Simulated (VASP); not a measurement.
# Moments of CaFe2As2 against U, part 2 of 2

Aim: follow the moments of CaFe2As2 as U grows. The starting structure is a computed structure from the Materials Project. The reference starts from antiferromagnetic moments, in one pattern that fits into this cell.

VASP 6.6.1.

Results so far: PBEsol 2.03 μB on Fe; PBEsol+U (Fe d 1 eV) 2.51 μB on Fe.

### Step 4. Run with PBEsol+U (Fe d 2 eV) (continued)

Level of this step: PBEsol, DFT+U (Fe d 2 eV), spin-polarised from an antiferromagnetic start; plane waves and PAW (As, Fe, Ca_sv) (VASP).

OUTCAR, selected parts (step 4):

```text
  Total       -0.6721072     -0.7596874     -0.6611614      0.0000000      0.0000000      0.0000000
  in kB      -12.1015472    -13.6784629    -11.9044651      0.0000000      0.0000000      0.0000000
  external PRESSURE =     -12.5614917 kB  Pullay stress =       0.0000000 kB

 POSITION                                       TOTAL-FORCE (eV/Angst)
 -----------------------------------------------------------------------------------
      2.74400      2.74760      1.46072         0.000000     -0.000000      1.049333
      2.74400      2.74760     10.34167         0.000000     -0.000000     -1.049333
      4.11600      4.12141      8.85179         0.000000      0.000000     -0.000000
      1.37200      1.37380      2.95060        -0.000000     -0.000000      0.000000
      2.74400      2.74760      5.90119         0.000000     -0.000000     -0.000000
 -----------------------------------------------------------------------------------
    total drift:                               -0.000000     -0.000000      0.000000

  FREE ENERGIE OF THE ION-ELECTRON SYSTEM (eV)
  ---------------------------------------------------
  free  energy   TOTEN  =       -29.0503858552 eV

  energy  without entropy=      -29.0514663383  energy(sigma->0) =      -29.05074602

 magnetization (x)
# of ion       s       p       d       tot
------------------------------------------
    1        0.000   0.000   0.000   0.000
    2        0.000   0.000   0.000   0.000
    3        0.038   0.053   2.714   2.804
    4       -0.038  -0.053  -2.714  -2.804
    5        0.000   0.000   0.000   0.000
--------------------------------------------------
tot          0.000   0.000   0.000   0.000

[... 2 parts as in an earlier step ...]

[... 1 further part left out ...]
[key lines of the parts left out:]
E-fermi :   5.4730
```

PBEsol+U (Fe d 2 eV): the moments inside the Fe spheres have a mean size of 2.80 μB, and the cell carries 0.00 μB, with no gap.

### Step 5. Run with PBEsol+U (Fe d 4 eV)

Against step 2 the input has LDAU = .TRUE., LDAUTYPE = 2, LDAUL = -1 2 -1, LDAUU = 0 4 0, LDAUJ = 0 0 0, LDAUPRINT = 1 and LASPH = .TRUE..

INCAR

```
SYSTEM = CaFe2As2
PREC = Accurate
ENCUT = 400
EDIFF = 1E-06
NELM = 150
ISMEAR = 1
SIGMA = 0.15
LREAL = .FALSE.
ALGO = Normal
GGA = PS
NBANDS = 26
ISPIN = 2
MAGMOM = 0 0 3 -3 0
LDAU = .TRUE.
LDAUTYPE = 2
LDAUL = -1 2 -1
LDAUU = 0 4 0
LDAUJ = 0 0 0
LDAUPRINT = 1
LASPH = .TRUE.
LMAXMIX = 4
LORBIT = 11
LWAVE = .FALSE.
LCHARG = .FALSE.
KPAR = 4
```

POSCAR

```
CaFe2As2
1.0
    0.0000000000      2.7476037344      5.9011939204
    2.7440008356      0.0000000000      5.9011939204
    2.7440008356      2.7476037344      0.0000000000
As Fe Ca
2 2 1
Direct
    0.1237645000      0.1237645000      0.8762355000
    0.8762355000      0.8762355000      0.1237645000
    0.7500000000      0.7500000000      0.7500000000
    0.2500000000      0.2500000000      0.2500000000
    0.5000000000      0.5000000000      0.5000000000
```

KPOINTS

```
Automatic mesh
0
Gamma
8 8 8
0 0 0
```

The projector-augmented-wave data sets are As, Fe and Ca_sv (PBE family, release 64).

Command:

```console
$ mpirun -np 4 vasp_std
```

What it wrote:

```text
[... set-up lines as in an earlier step ...]
 entering main loop
       N       E                     dE             d eps       ncg     rms          rms(c)
DAV:   1     0.253626889567E+03    0.25363E+03   -0.13632E+04  9880   0.115E+03
DAV:   2    -0.886240832821E+01   -0.26249E+03   -0.25446E+03  9880   0.326E+02
DAV:   3    -0.285157748780E+02   -0.19653E+02   -0.19147E+02 15928   0.945E+01
DAV:   4    -0.294059020534E+02   -0.89013E+00   -0.87992E+00 14752   0.175E+01
[...]
DAV:  16    -0.264860866851E+02   -0.32164E-04   -0.10861E-04 15108   0.991E-02    0.201E-02
DAV:  17    -0.264860916993E+02   -0.50141E-05   -0.20980E-05 14552   0.336E-02    0.104E-02
DAV:  18    -0.264860925853E+02   -0.88608E-06   -0.41716E-06  9976   0.208E-02
   1 F= -.26486093E+02 E0= -.26485958E+02  d E =-.403679E-03  mag=    -0.0000
```

Elapsed: 3.5 min, on 4 MPI ranks of AMD EPYC 7R43, shared host; peak memory 1.6 GiB; 14 min of CPU time.

From OUTCAR (step 5):

```text
  Total        1.2465959      1.1769253      1.9897655      0.0000000      0.0000000      0.0000000
  in kB       22.4454358     21.1909916     35.8264899      0.0000000      0.0000000      0.0000000
  external PRESSURE =      26.4876391 kB  Pullay stress =       0.0000000 kB

 POSITION                                       TOTAL-FORCE (eV/Angst)
 -----------------------------------------------------------------------------------
      2.74400      2.74760      1.46072         0.000000     -0.000000      0.600584
      2.74400      2.74760     10.34167         0.000000     -0.000000     -0.600584
      4.11600      4.12141      8.85179         0.000000      0.000000     -0.000000
      1.37200      1.37380      2.95060        -0.000000      0.000000     -0.000000
      2.74400      2.74760      5.90119         0.000000     -0.000000      0.000000
 -----------------------------------------------------------------------------------
    total drift:                               -0.000000     -0.000000      0.000000

  FREE ENERGIE OF THE ION-ELECTRON SYSTEM (eV)
  ---------------------------------------------------
  free  energy   TOTEN  =       -26.4860925853 eV

  energy  without entropy=      -26.4856889065  energy(sigma->0) =      -26.48595803

 magnetization (x)
# of ion       s       p       d       tot
------------------------------------------
    1        0.000   0.000   0.000   0.000
    2        0.000   0.000   0.000   0.000
    3        0.042   0.056   3.013   3.111
    4       -0.042  -0.056  -3.013  -3.111
    5        0.000   0.000   0.000   0.000
--------------------------------------------------
tot          0.000   0.000   0.000   0.000

[... 2 parts as in an earlier step ...]

[... 1 further part left out ...]
[key lines of the parts left out:]
E-fermi :   5.4134
```

PBEsol+U (Fe d 4 eV): the moments inside the Fe spheres have a mean size of 3.11 μB, and the cell carries 0.00 μB, with no gap.

### Step 6. All runs side by side

```
                 run  mean size of the moment on Fe (μB)  cell (μB)  gap on the mesh (eV)  core minutes
              PBEsol                                2.03        0.0                  none          11.0
PBEsol+U (Fe d 1 eV)                                2.51        0.0                  none          13.5
PBEsol+U (Fe d 2 eV)                                 2.8        0.0                  none          12.5
PBEsol+U (Fe d 4 eV)                                3.11        0.0                  none          14.0
```

Core minutes are wall time times ranks of the run shown, on a shared host.

### Step 7. Results

| Property | Result |
| --- | --- |
| mean size of the moment on Fe, PBEsol | 2.03 μB |
| mean size of the moment on Fe, PBEsol+U (Fe d 1 eV) | 2.51 μB |
| mean size of the moment on Fe, PBEsol+U (Fe d 2 eV) | 2.80 μB |
| mean size of the moment on Fe, PBEsol+U (Fe d 4 eV) | 3.11 μB |

**Reading.** In order of rising U the Fe moment is 2.03, 2.51, 2.80, 3.11 μB, and no run opens a gap in this antiferromagnetic order. DFT+U can end in one of several states, and no search among them was made. LASPH is on in some of these runs and off in others, which adds a little to the differences. Orbital moments aren't included. Moments are counted inside the PAW spheres, so the part between the atoms is missing from them. The magnetic order was set by hand and not searched for; longer or canted orders weren't tried. Another run with the same input but another start ends lower by 18 meV an atom, with moments of up to 2.4 μB and 4.9 μB a cell; so the state that PBEsol gives here isn't the lowest. Further runs on this material are not shown.

[Lines on the potential files, build, host, timing and source positions are cut from VASP's logs without a mark.]

[Logs are printed without paths, hosts, clocks, repeated set-up lines and the standing remarks that a program may print on its own settings, such as how far it seeks lower states.]

[Hosts, paths, dates, database ids (printed as entryN), source tags and the programs' standing remarks are cut or masked in the printed files.]
